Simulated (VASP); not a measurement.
# GaCo: formation energy of V on the Co site, part 2 of 2

Aim: the formation energy and local structure of V on the Co site in GaCo. The start is a cell from a database of measured crystal structures.

VASP 6.6.1, plane waves and PAW; the level of theory is named at each step.

So far. Step 7 (Reference Ga): The run ended after 5 ionic steps, 0.017 eV below its first step, once forces and stress met EDIFFG = -0.02. Step 7 (Reference Ga): Energy at zero smearing: -14.42397 eV.

**8. Relaxing the defect**

This step: LDA, spin-polarised from a ferromagnetic start; plane waves and PAW (Ga, V, Co) (VASP 6.6.1).

System of this step: VGa16Co15. The cell holds 32 atoms: 16 Ga, 1 V and 15 Co. Its edges and angles: a = 7.947 Å, b = 7.947 Å, c = 7.947 Å, α = 60.0°, β = 60.0°, γ = 60.0°. It derives from GaCo. Nearest the centre at fractional (0.000, 0.000, 0.000): V17 at 0.00 Å, Ga1 at 2.43 Å, Ga3 at 2.43 Å, Ga2 at 2.43 Å, Ga15 at 2.43 Å, Ga13 at 2.43 Å, Ga14 at 2.43 Å, Ga4 at 2.43 Å.

The host is treated as a metal, since its gap is under 0.3 eV or closed. The run keeps 2 symmetry operations, which cuts the number of k-points but bars distortions that break them. The atoms relax at the host's fixed cell.

Input file INCAR:

```
SYSTEM = VGa16Co15
PREC = Normal
ENCUT = 300
EDIFF = 1E-05
NELM = 120
ISMEAR = 1
SIGMA = 0.2
LREAL = Auto
ALGO = Fast
GGA = CA
NBANDS = 136
ISPIN = 2
MAGMOM = 0.6 0 0 0.6 0 0 0 0 0 0 0 0 0.6 0 0 0 2 2 2 2 2 2 2 2 2 2 2 2 2 2 2 2
LASPH = .TRUE.
LMAXMIX = 4
LORBIT = 11
LWAVE = .FALSE.
LCHARG = .TRUE.
KPAR = 4
IBRION = 2
NSW = 50
ISIF = 2
EDIFFG = -0.03
POTIM = 0.4
MAXMIX = 40
ISYM = 2
```

Input file POSCAR:

```
VGa16Co15
1.0
    0.0000000000      5.6194279094      5.6194279094
    5.6194279094      0.0000000000      5.6194279094
    5.6194279094      5.6194279094      0.0000000000
Ga V Co
16 1 15
Direct
    0.1250000000      0.1250000000      0.1250000000
    0.6250000000      0.1250000000      0.1250000000
    0.1250000000      0.6250000000      0.1250000000
    0.1250000000      0.1250000000      0.6250000000
    0.3750000000      0.3750000000      0.3750000000
    0.6250000000      0.6250000000      0.1250000000
    0.6250000000      0.1250000000      0.6250000000
    0.8750000000      0.3750000000      0.3750000000
    0.1250000000      0.6250000000      0.6250000000
    0.3750000000      0.8750000000      0.3750000000
    0.3750000000      0.3750000000      0.8750000000
    0.6250000000      0.6250000000      0.6250000000
    0.8750000000      0.8750000000      0.3750000000
    0.8750000000      0.3750000000      0.8750000000
    0.3750000000      0.8750000000      0.8750000000
    0.8750000000      0.8750000000      0.8750000000
    0.0000000000      0.0000000000      0.0000000000
    0.5000000000      0.0000000000      0.0000000000
    0.0000000000      0.5000000000      0.0000000000
    0.0000000000      0.0000000000      0.5000000000
    0.2500000000      0.2500000000      0.2500000000
    0.5000000000      0.5000000000      0.0000000000
    0.5000000000      0.0000000000      0.5000000000
    0.7500000000      0.2500000000      0.2500000000
    0.0000000000      0.5000000000      0.5000000000
    0.2500000000      0.7500000000      0.2500000000
    0.2500000000      0.2500000000      0.7500000000
    0.5000000000      0.5000000000      0.5000000000
    0.7500000000      0.7500000000      0.2500000000
    0.7500000000      0.2500000000      0.7500000000
    0.2500000000      0.7500000000      0.7500000000
    0.7500000000      0.7500000000      0.7500000000
```

Input file KPOINTS:

```
Automatic mesh
0
Gamma
4 4 4
0 0 0
```

PAW data sets: Ga, V and Co (LDA family, release 64).

Launch:

```console
$ mpirun -np 4 vasp_std
```

Run time: 12 min. Hardware: 4 MPI ranks of Intel Xeon 6975P-C (Granite Rapids), shared host; peak memory 2.8 GiB.

The data sets Ga and V keep the semicore shell frozen, which is cheaper and a little less accurate. The run keeps the 2 symmetry operations of its start, so it cannot find a distortion of lower symmetry.

Step by step:

```csv
step,energy less that of the first step (eV),largest force (eV/Å)
1,0.0000,0.6588
2,-0.0992,0.2574
3,-0.1151,0.1021
4,-0.1152,0.0992
5,-0.1187,0.0531
6,-0.1198,0.0409
7,-0.1199,0.0377
8,-0.1207,0.0258
```

The atoms that moved most (Å):

```csv
atom,dx,dy,dz,length
Ga13,0.026,0.026,-0.026,0.044
Ga14,0.026,-0.026,0.026,0.044
Ga15,-0.026,0.026,0.026,0.044
Ga16,-0.026,-0.026,-0.026,0.044
Ga2,0.026,-0.026,-0.026,0.044
Ga3,-0.026,0.026,-0.026,0.044
Ga4,-0.026,-0.026,0.026,0.044
Ga1,0.026,0.026,0.026,0.044
```

The relaxed structure:

```
Ga V Co
1.0
     0.00000    5.61943    5.61943
     5.61943    0.00000    5.61943
     5.61943    5.61943    0.00000
Ga V Co
16 1 15
Direct
  0.12728 0.12728 0.12728
  0.61815 0.12728 0.12728
  0.12728 0.61815 0.12728
  0.12728 0.12728 0.61815
  0.37542 0.37542 0.37542
  0.62458 0.62458 0.12627
  0.62458 0.12627 0.62458
  0.87373 0.37542 0.37542
  0.12627 0.62458 0.62458
  0.37542 0.87373 0.37542
  0.37542 0.37542 0.87373
  0.62458 0.62458 0.62458
  0.87272 0.87272 0.38185
  0.87272 0.38185 0.87272
  0.38185 0.87272 0.87272
  0.87272 0.87272 0.87272
  0.00000 0.00000 0.00000
  0.50000 0.00000 0.00000
  0.00000 0.50000 0.00000
  0.00000 0.00000 0.50000
  0.25000 0.25000 0.25000
  0.50000 0.50000 0.00000
  0.50000 0.00000 0.50000
  0.74940 0.25061 0.25061
  0.00000 0.50000 0.50000
  0.25061 0.74940 0.25061
  0.25061 0.25061 0.74940
  0.50000 0.50000 0.50000
  0.74939 0.74939 0.25060
  0.74939 0.25060 0.74939
  0.25060 0.74939 0.74939
  0.75000 0.75000 0.75000
```

This step gave:

* electronic cycles: 61
* electrons: 188
* free energy (TOTEN): -202.0199 eV
* energy at zero smearing: -202.0032 eV
* Fermi energy: 8.386 eV

The spin moment in the PAW sphere vanishes on all atoms.

Valence density in the ac plane at fractional y = 0.000, through the centre, with atoms of V and Co within 0.45 Å of it. It is the smooth field of the valence electrons, not physical close to the nuclei.

Values in e/Å³, 12 rows by 16 columns, each cell a mean:
```
1.5 1.0 0.3 0.3 0.3 0.3 0.4 2.2 5.2 2.7 0.4 0.3 0.3 0.3 0.3 0.8
0.4 0.4 0.3 0.3 0.3 0.3 0.3 0.3 0.6 0.6 0.3 0.3 0.3 0.3 0.3 0.3
0.2 0.3 0.3 0.2 0.3 0.3 0.3 0.2 0.2 0.3 0.3 0.2 0.3 0.3 0.3 0.2
0.2 0.3 0.3 0.3 0.2 0.2 0.3 0.3 0.2 0.3 0.3 0.3 0.2 0.3 0.3 0.3
0.7 0.3 0.3 0.3 0.3 0.3 0.8 1.4 0.7 0.3 0.3 0.3 0.3 0.3 0.8 1.4
5.8 1.4 0.3 0.2 0.2 0.3 1.4 5.7 5.8 1.4 0.3 0.2 0.2 0.3 1.4 5.7
5.2 2.7 0.4 0.3 0.3 0.3 0.4 2.2 5.2 2.7 0.4 0.3 0.3 0.3 0.4 2.2
0.6 0.6 0.3 0.3 0.3 0.3 0.3 0.3 0.6 0.6 0.3 0.3 0.3 0.3 0.3 0.3
0.2 0.3 0.3 0.2 0.3 0.3 0.3 0.2 0.2 0.3 0.3 0.2 0.3 0.3 0.3 0.2
0.2 0.3 0.3 0.3 0.2 0.3 0.3 0.3 0.2 0.3 0.3 0.3 0.2 0.2 0.3 0.3
0.4 0.3 0.3 0.3 0.3 0.3 0.8 1.4 0.7 0.3 0.3 0.3 0.3 0.3 0.4 0.6
1.6 0.6 0.3 0.2 0.2 0.3 1.4 5.7 5.8 1.5 0.3 0.2 0.2 0.3 0.6 1.6
```
Columns run along a (7.9 Å), rows up along c (7.9 Å). Atoms in or near the plane, at fractional coordinates: V at (0.00, 0.00), Co at (0.50, 0.00), Co at (0.00, 0.50), Co at (0.50, 0.50).

The run ended after 8 ionic steps, 0.121 eV below its first step, once the forces on the free atoms met EDIFFG = -0.03.

The 8 first neighbours (Ga) lie 2.43 Å from the site in the perfect crystal and 2.48 Å on average after the relaxation (+1.8 %).

**9. Formation energies**

This step: point defect, LDA; plane waves and PAW (VASP 6.6.1).

Derived from the runs above.

Numbers from this step:

```
formation energy of the neutral defect : 1.387 eV
host formation enthalpy                : -0.4268 eV/atom
```

Formation energy:

```csv
formation energy (eV),largest move (Å)
1.387,0.04446
```

E_f is E(defect cell) less E(perfect cell), corrected for the atoms exchanged with their references.

References, in eV an atom: V -9.956 (crystal Im-3m), Co -8.139 (crystal P6_3/mmc) and Ga -3.606 (crystal Cmce). They were run at the supercell's cutoff and functional, without U, and count both elements from their own phases.

**10. Outcome**

| Item | Value |
| --- | --- |
| formation energy at charge 0 | 1.387 eV |
| host formation enthalpy | -0.427 eV/atom |

In words: V on the Co site costs 1.39 eV, with every exchanged atom at the energy of its element. The 8 first neighbours (Ga) lie 2.43 Å from the site in the perfect crystal and 2.48 Å on average after the relaxation (+1.8 %). With metallic smearing the value can move by tenths of an eV with the k mesh. The supercell of 32 atoms is small, so interactions between images remain.

[Lines on the potential files, build, host, timing and source positions are cut from VASP's logs without a mark.]

[Logs are printed without paths, hosts, clocks, repeated set-up lines and the standing remarks that a program may print on its own settings, such as how far it seeks lower states.]

[Hosts, paths, dates, database ids (printed as entryN), source tags and the programs' standing remarks are cut or masked in the printed files.]

[Runs that stopped without an error message from VASP are left out.]

[In band tables of VASP the shares of atoms and orbitals are scaled to a sum of 1 inside the atoms' spheres.]
